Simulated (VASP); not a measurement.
Input of a VASP 6.6.1 run:

The input INCAR:

```
PREC = Accurate ; ENCUT = 520
EDIFF = 1E-6 ; ISMEAR = -1
SIGMA = 0.05 ; LREAL = False
LASPH = True ; NELM = 60
ALGO = Normal ; ISIF = 2
LWAVE = False ; LCHARG = False
GGA = B5 ; ALDAX = 1.0
AGGAX = 1.0 ; AGGAC = 1.0
ALDAC = 0.0 ; IVDW = 12
VDW_S6 = 1.0 ; VDW_S8 = 2.6996
VDW_A1 = 0.4298 ; VDW_A2 = 4.2359
NBANDS = 16
```

KPOINTS

```
regular mesh
0
Gamma
  8 8 8
```

The input POSCAR:

```
ZnSe
1.0
    0.0000000000      2.8281906785      2.8281906785
    2.8281906785      0.0000000000      2.8281906785
    2.8281906785      2.8281906785      0.0000000000
Se Zn
1 1
Direct
    0.7500000000      0.7500000000      0.7500000000
    0.0000000000      0.0000000000      0.0000000000
```

Potentials or basis: VASP PAW PBE potentials, release 64 (Se, Zn).

Run with:

```sh
$ cat potpaw_PBE.64/Se/POTCAR potpaw_PBE.64/Zn/POTCAR > POTCAR
$ mpirun -np 1 vasp_std > vasp.out
```

Estimate the dispersion energy per atom.

-0.721 eV.

Predict the band gap on the k mesh.

1.30 eV, direct.

Predict the pressure.

0.3 GPa.

Caveat: the PAW data sets were made with another functional, which shifts forces and pressure a little.

**What was measured.**

“Alloy Disordering Effects on the Thermal Conductivity and Energy Gap Temperature Dependence of Cd1−xZnxSe Ternary Crystals Grown by the Bridgman Method”, 2023, pmc:10253836 reports, for a bulk crystal of ZnSe at 300 K: band gap 2.695 ± 0.003 eV (an exciton energy, a little under the gap).

Against the measured gap of ZnSe, 2.695 eV (an exciton energy, a little under the gap; 300 K; “Alloy Disordering Effects on the Thermal Conductivity and Energy Gap Temperature Dependence of Cd1−xZnxSe Ternary Crystals Grown by the Bridgman Method”, 2023, pmc:10253836), the calculated 1.30 eV is off by -1.39 eV. So large a miss can be the level of theory's own, or it may mean another phase, state or a wrong row. Spin-orbit coupling on Se is left out. The value is that of BLYP+D3(BJ), without temperature or zero-point motion. Semilocal functionals fall short of measured gaps as a rule.

Timing: the BLYP+D3(BJ) single point behind this (2 atoms in its input) took 16 s on one MPI rank of Intel Xeon Platinum 8559C (Emerald Rapids). The host was shared, so the time is rough.
